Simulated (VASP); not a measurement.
# Al on the Si site in a supercell of Si

Wanted: what Al on the Si site costs in Si and how the lattice relaxes round it.

Program: VASP 6.6.1. Level of theory: PBEsol; plane waves and PAW (Si), in the first sound run; inputs show where later runs differ. Results are calculated unless marked as measured.

**What experiment says.**

“Periodic corner holes on the Si(111)-7×7 surface can trap silver atoms” (2022, pmc:9142567) quotes from earlier work for Si, diamond cubic (bulk crystal): lattice constant a (cubic lattice parameter, quoted experimental value) 5.431 Å [literature experimental value quoted without source or temperature in the computational …].

“Enhanced near-infrared absorber: two-step fabricated structured black silicon and its device application” (2018, pmc:6179974) reports for Si, diamond cubic, by absorptance spectroscopy with Tauc analysis (unstructured n-type silicon wafer, reference for black silicon, 300 K): band gap (indirect optical gap from Tauc plot of Kubelka-Munk function) 1.12 eV [Extrapolated Tauc tangent of Kubelka-Munk function at room temperature; phonon-assisted …].

### Step 1. The host crystal

It takes space group Fd-3m (No. 227, cubic). The conventional cell has a = 5.430 Å, b = 5.430 Å, c = 5.430 Å, α = 90.00°, β = 90.00°, γ = 90.00°. Si has 4 Si at 2.35 Å nearest.

Coordinates:

```xyz
2
Lattice="0.0000 2.7150 2.7150 2.7150 0.0000 2.7150 2.7150 2.7150 0.0000" Properties=species:S:1:pos:R:3 pbc="T T T"
Si    0.0000    0.0000    0.0000
Si    1.3575    1.3575    1.3575
```

### Step 2. Relaxing the host crystal

The later steps need the crystal at this functional's own lattice; a raised cutoff keeps the stress reliable while the cell changes.

Input file INCAR:

```
SYSTEM = Si
PREC = Accurate
ENCUT = 350
EDIFF = 1E-06
NELM = 120
ISMEAR = 0
SIGMA = 0.05
LREAL = .FALSE.
ALGO = Normal
GGA = PS
NBANDS = 10
LORBIT = 11
LWAVE = .FALSE.
LCHARG = .FALSE.
KPAR = 8
IBRION = 2
NSW = 40
ISIF = 3
EDIFFG = -0.02
POTIM = 0.4
```

Input file POSCAR:

```
Si
1.0
    0.0000000000      2.7150000000      2.7150000000
    2.7150000000      0.0000000000      2.7150000000
    2.7150000000      2.7150000000      0.0000000000
Si
2
Direct
    0.0000000000      0.0000000000      0.0000000000
    0.2500000000      0.2500000000      0.2500000000
```

Input file KPOINTS:

```
Automatic mesh
0
Gamma
6 6 6
0 0 0
```

The projector-augmented-wave data sets are Si (PBE family, release 64).

Started as:

```sh
$ mpirun -np 8 vasp_std
```

What it wrote:

```text
[banner, memory and clock lines left out]
running    8 mpi-ranks, on    1 nodes
 distrk:  each k-point on    1 cores,    8 groups
 distr:  one band on    1 cores,    1 groups

 POSCAR found type information on POSCAR Si
 POSCAR found :  1 types and       2 ions
|                                                                             |
|           W    W    AA    RRRRR   N    N  II  N    N   GGGG   !!!           |
|           W    W   A  A   R    R  NN   N  II  NN   N  G    G  !!!           |
|           W    W  A    A  R    R  N N  N  II  N N  N  G       !!!           |
|           W WW W  AAAAAA  RRRRR   N  N N  II  N  N N  G  GGG   !            |
|           WW  WW  A    A  R   R   N   NN  II  N   NN  G    G                |
|           W    W  A    A  R    R  N    N  II  N    N   GGGG   !!!           |
|                                                                             |
|     For optimal performance we recommend to set                             |
|       NCORE = 2 up to number-of-cores-per-socket                            |
|     NCORE specifies how many cores store one orbital (NPAR=cpu/NCORE).      |
|     This setting can greatly improve the performance of VASP for DFT.       |
|     The default, NCORE=1 might be grossly inefficient on modern             |
|     multi-core architectures or massively parallel machines. Do your        |
|     Unfortunately you need to use the default for GW and RPA                |
|     calculations (for HF NCORE is supported but not extensively tested      |
|     yet).                                                                   |
|                                                                             |

|                                                                             |
|               ----> ADVICE to this user running VASP <----                  |
|                                                                             |
|     You enforced a specific xc type in the INCAR file but a different       |
|     [... a line on the potential file left out ...]
|     I HOPE YOU KNOW WHAT YOU ARE DOING!                                     |
|                                                                             |

 LDA part: xc-table for (Slater+PW92), standard interpolation
 POSCAR, INCAR and KPOINTS ok, starting setup
 FFT: planning ... GRIDC
 FFT: planning ... GRID_SOFT
 FFT: planning ... GRID
 WAVECAR not read
 entering main loop
       N       E                     dE             d eps       ncg     rms          rms(c)
DAV:   1     0.203681342304E+01    0.20368E+01   -0.25667E+03   320   0.442E+02
DAV:   2    -0.112452083272E+02   -0.13282E+02   -0.12135E+02   442   0.695E+01
DAV:   3    -0.116908999952E+02   -0.44569E+00   -0.44466E+00   406   0.111E+01
DAV:   4    -0.116946684283E+02   -0.37684E-02   -0.37678E-02   414   0.120E+00
DAV:   5    -0.116946846753E+02   -0.16247E-04   -0.16247E-04   404   0.725E-02    0.501E+00
DAV:   6    -0.115371440036E+02    0.15754E+00   -0.89086E-02   358   0.128E+00    0.300E+00
DAV:   7    -0.114653148528E+02    0.71829E-01   -0.15765E-01   358   0.179E+00    0.188E-01
DAV:   8    -0.114658921679E+02   -0.57732E-03   -0.52742E-03   354   0.438E-01    0.799E-02
DAV:   9    -0.114659522589E+02   -0.60091E-04   -0.88309E-05   436   0.649E-02    0.543E-02
DAV:  10    -0.114659635573E+02   -0.11298E-04   -0.10489E-05   378   0.190E-02    0.761E-03
DAV:  11    -0.114659632576E+02    0.29962E-06   -0.45682E-07   280   0.366E-03
   1 F= -.11465963E+02 E0= -.11465963E+02  d E =-.114660E+02
 curvature:   0.00 expect dE= 0.000E+00 dE for cont linesearch  0.000E+00
 trial: gam= 0.00000 g(F)=  0.218E-48 g(S)=  0.402E-03 ort = 0.000E+00 (trialstep = 0.100E+01)
 search vector abs. value=  0.402E-03
 bond charge predicted
       N       E                     dE             d eps       ncg     rms          rms(c)
DAV:   1    -0.114662226734E+02   -0.25912E-03   -0.48389E-03   340   0.322E-01    0.668E-02
DAV:   2    -0.114661294785E+02    0.93195E-04   -0.96329E-05   344   0.533E-02    0.410E-02
DAV:   3    -0.114660815244E+02    0.47954E-04   -0.95900E-05   334   0.413E-02    0.119E-02
DAV:   4    -0.114660812736E+02    0.25079E-06   -0.14601E-06   316   0.836E-03
   2 F= -.11466081E+02 E0= -.11466081E+02  d E =-.118016E-03
 trial-energy change:   -0.000118  1 .order   -0.000125   -0.000402    0.000151
 step:   0.7105(harm=  0.7263)  dis= 0.00000  next Energy=   -11.466103 (dE=-0.140E-03)
 reached required accuracy - stopping structural energy minimisation
```

Run time: 7 s. Hardware: 8 MPI ranks of AMD EPYC 7R43, shared host; peak memory 0.82 GiB.

The logs omit lines about the potential files and the build; timing stands in the text.

Parts of OUTCAR (step 2):

```text
ion  position               nearest neighbor table
   1  0.000  0.000  0.000-   2 2.35   2 2.35   2 2.35   2 2.35
   2  0.250  0.250  0.250-   1 2.35   1 2.35   1 2.35   1 2.35

  LATTYP: Found a face centered cubic cell.
 ALAT       =     5.4300000000

 Subroutine GETGRP returns: Found 48 space group operations
 (whereof 24 operations were pure point group operations)

The static configuration has the point symmetry T_d .
 The point group associated with its full space group is O_h .

 Found     16 irreducible k-points:

   k-points           NKPTS =     16   k-points in BZ     NKDIM =     16   number of bands    NBANDS=     10

   dimension x,y,z NGX =    24 NGY =   24 NGZ =   24
   dimension x,y,z NGXF=    48 NGYF=   48 NGZF=   48

   ENCUT  =  350.0 eV  25.72 Ry    5.07 a.u.   5.86  5.86  5.86*2*pi/ulx,y,z

   NELECT =       8.0000    total number of electrons

 k-points in reciprocal lattice and weights: Automatic mesh
   0.00000000  0.00000000  0.00000000       0.005
   0.16666667  0.00000000  0.00000000       0.037
   0.33333333  0.00000000  0.00000000       0.037
   0.50000000  0.00000000  0.00000000       0.019
   0.16666667  0.16666667  0.00000000       0.028
   0.33333333  0.16666667  0.00000000       0.111
   0.50000000  0.16666667  0.00000000       0.111
  -0.33333333  0.16666667  0.00000000       0.111
  -0.16666667  0.16666667  0.00000000       0.056
[...]
-0.33333333  0.33333333  0.16666667       0.111
  -0.33333333  0.50000000  0.16666667       0.056

 average (electrostatic) potential at core
       1 -83.0731       2 -83.0731

 E-fermi :   5.9671

 k-point     1 :       0.0000    0.0000    0.0000
  band No.  band energies     occupation
      1      -6.2080      2.00000
      2       5.7549      2.00000
      3       5.7549      2.00000
      4       5.7549      2.00000
      5       8.2667      0.00000
      6       8.2667      0.00000
      7       8.2667      0.00000
      8       9.0276      0.00000
      9      13.4393      0.00000
    ...

 k-point     2 :       0.1667    0.0000    0.0000
  band No.  band energies     occupation
      1      -5.8467      2.00000
      2       3.3577      2.00000
      3       5.3010      2.00000
      4       5.3010      2.00000
      5       8.0285      0.00000
      6       8.9169      0.00000
      7       8.9169      0.00000
      8      11.1210      0.00000
      9      12.7789      0.00000
    ...

 k-point     3 :       0.3333    0.0000    0.0000
  band No.  band energies     occupation
      1      -4.8295      2.00000
      2       0.3994      2.00000
      3       4.7511      2.00000
      4       4.7511      2.00000
      5       7.4295      0.00000
      6       9.2005      0.00000
      7       9.2005      0.00000
      8      13.4441      0.00000
      9      13.6739      0.00000
    ...

  Total       -0.0313902     -0.0313902     -0.0313902     -0.0000000      0.0000000     -0.0000000
  in kB       -1.2504689     -1.2504689     -1.2504689     -0.0000000      0.0000000     -0.0000000
  external PRESSURE =      -1.2504689 kB  Pullay stress =       0.0000000 kB

  energy-cutoff  :      350.00
  volume of cell :       40.22
      direct lattice vectors                 reciprocal lattice vectors
    -0.000000000  2.719363274  2.719363274    -0.183866571  0.183866571  0.183866571
     2.719363274  0.000000000  2.719363274     0.183866571 -0.183866571  0.183866571
     2.719363274  2.719363274 -0.000000000     0.183866571  0.183866571 -0.183866571

 POSITION                                       TOTAL-FORCE (eV/Angst)
 -----------------------------------------------------------------------------------
      2.71936      5.43873      2.71936         0.000000     -0.000000      0.000000
      1.35968      1.35968      1.35968        -0.000000      0.000000     -0.000000
 -----------------------------------------------------------------------------------
    total drift:                               -0.000000     -0.000000      0.000000

  FREE ENERGIE OF THE ION-ELECTRON SYSTEM (eV)
  ---------------------------------------------------
  free  energy   TOTEN  =       -11.4660812736 eV

  energy  without entropy=      -11.4660812736  energy(sigma->0) =      -11.46608127

 reached required accuracy - stopping structural energy minimisation

 total charge
# of ion       s       p       d       tot
------------------------------------------
    1        0.750   0.940   0.000   1.690
    2        0.750   0.940   0.000   1.690
--------------------------------------------------
tot          1.499   1.881   0.000   3.380

[... 3 further parts left out ...]
```

The gap is read on the k-mesh alone, so it is an upper bound where the band edges lie off the mesh. The PAW data sets were made with PBE, which is usual practice but a small mismatch for other functionals. The run keeps the 48 symmetry operations of its start, so it cannot find a distortion of lower symmetry.

Step by step:

| step | energy less that of the first step (eV) | largest force (eV/Å) | pressure (GPa) | volume (Å³) |
| --- | --- | --- | --- | --- |
| 1 | 0.0000 | 0.0000 | 0.33 | 40.03 |
| 2 | -0.0001 | 0.0000 | -0.12 | 40.22 |

| conventional cell, symmetrised | before | after | change |
| --- | --- | --- | --- |
| a (Å) | 5.430 | 5.439 | +0.2 % |
| b (Å) | 5.430 | 5.439 | +0.2 % |
| c (Å) | 5.430 | 5.439 | +0.2 % |
| volume (Å³/atom) | 20.01 | 20.11 | +0.5 % |

Final coordinates:

```cif
data_structure
_symmetry_space_group_name_H-M 'P 1'
_symmetry_Int_Tables_number 1
_cell_length_a 3.8458
_cell_length_b 3.8458
_cell_length_c 3.8458
_cell_angle_alpha 60.000
_cell_angle_beta 60.000
_cell_angle_gamma 60.000
_cell_volume 40.22
loop_
_atom_site_label
_atom_site_type_symbol
_atom_site_fract_x
_atom_site_fract_y
_atom_site_fract_z
_atom_site_occupancy
Si1 Si 0.00000 0.00000 0.00000 1
Si2 Si 0.25000 0.25000 0.25000 1
```

This step gave:

```yaml
electronic_cycles: 15
electrons: 8
free_energy_toten: -11.47 eV
fermi_energy: 5.967 eV
labelled_metallic_from_the_levels_on_this_mesh: no
gap_on_the_k_mesh: 0.5940 eV
least_direct_gap_on_the_k_mesh: 2.512 eV
```

The run ended after 2 ionic steps, 0.000 eV below its first step, once forces and stress met EDIFFG = -0.02.

(Continued in part 2 of 5.)

[Lines on the potential files, build, host, timing and source positions are cut from VASP's logs without a mark.]

[Logs are printed without paths, hosts, clocks, repeated set-up lines and the standing remarks that a program may print on its own settings, such as how far it seeks lower states.]

[Hosts, paths, dates, database ids (printed as entryN), source tags and the programs' standing remarks are cut or masked in the printed files.]

[In band tables of VASP the shares of atoms and orbitals are scaled to a sum of 1 inside the atoms' spheres.]

[Runs that stopped without an error message from VASP are left out.]
